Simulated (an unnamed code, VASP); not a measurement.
Si16SF6: VASP beside the unnamed code

```
CELL_PARAMETERS angstrom
7.66719 0.00000 0.00000
0.00000 5.42152 0.00000
0.00000 0.00000 26.91039
ATOMIC_POSITIONS crystal
Si 0.25000 0.00000 0.29728
Si 0.75000 0.00000 0.29728
Si 0.50000 0.25000 0.29728
Si 0.00000 0.25000 0.29728
Si 0.50000 0.50000 0.36851
Si 0.00000 0.50000 0.36851
Si 0.75000 0.75000 0.36851
Si 0.25000 0.75000 0.36851
Si 0.73268 0.01319 0.43824
Si 0.26732 0.01324 0.43824
Si 0.99997 0.20728 0.43563
Si 0.50000 0.29302 0.44442
Si 0.00007 0.53998 0.48665
Si 0.50011 0.45072 0.52694
Si 0.27343 0.70365 0.49612
Si 0.72680 0.70379 0.49616
S 0.99616 0.07602 0.63022
F 0.98706 0.02417 0.68849
F 0.00522 0.12791 0.57149
F 0.16643 0.24108 0.63808
F 0.82575 0.91060 0.62194
F 0.87628 0.31460 0.63706
F 0.11607 0.83710 0.62294
```

Alike in both runs: functional PBE; dispersion D3(BJ); k mesh 2 × 3 × 1; occupations gaussian, width 0.05 eV; no spin polarisation.

The unnamed code relaxed the structure, and its values are those at the end. VASP's run is a single point on that final structure, the one shown.

|  | VASP | unnamed code |
| --- | --- | --- |
| version | VASP 6.6.1 | unnamed code |
| potentials or method | VASP PAW PBE potentials, release 64 (Si, S, F) | scalar-relativistic, plane waves, PAW |
| plane-wave cutoff (eV) | 520 | 420 |
| valence electrons in the cell | 112 | 112 |

The unnamed code gave:

```
gap on the k mesh at the Fermi level (eV) : 0.07
least direct gap on the mesh (eV)         : 0.15
rms of the force components (eV/Å)        : 0.157
```

Estimate VASP's values.

gap on the k mesh at the Fermi level (eV): 0.07; least direct gap on the mesh (eV): 0.15; rms of the force components (eV/Å): 0.162.

The unnamed code warned: «dispersion_switch_in_reach».

Run times:

- unnamed code: 5.7 min of wall time on 2 threads of an Arm Neoverse V1, started by `dft run input.yaml --threads 2 --pin off --max-ram 6144MiB --backend cpu --events-out ev --progress --plain --runs-dir out`.

Each run was timed once on a host shared with other jobs, which can slow it. The unnamed code's time covers its whole relaxation, of 13 steps. The unnamed code was a development build.
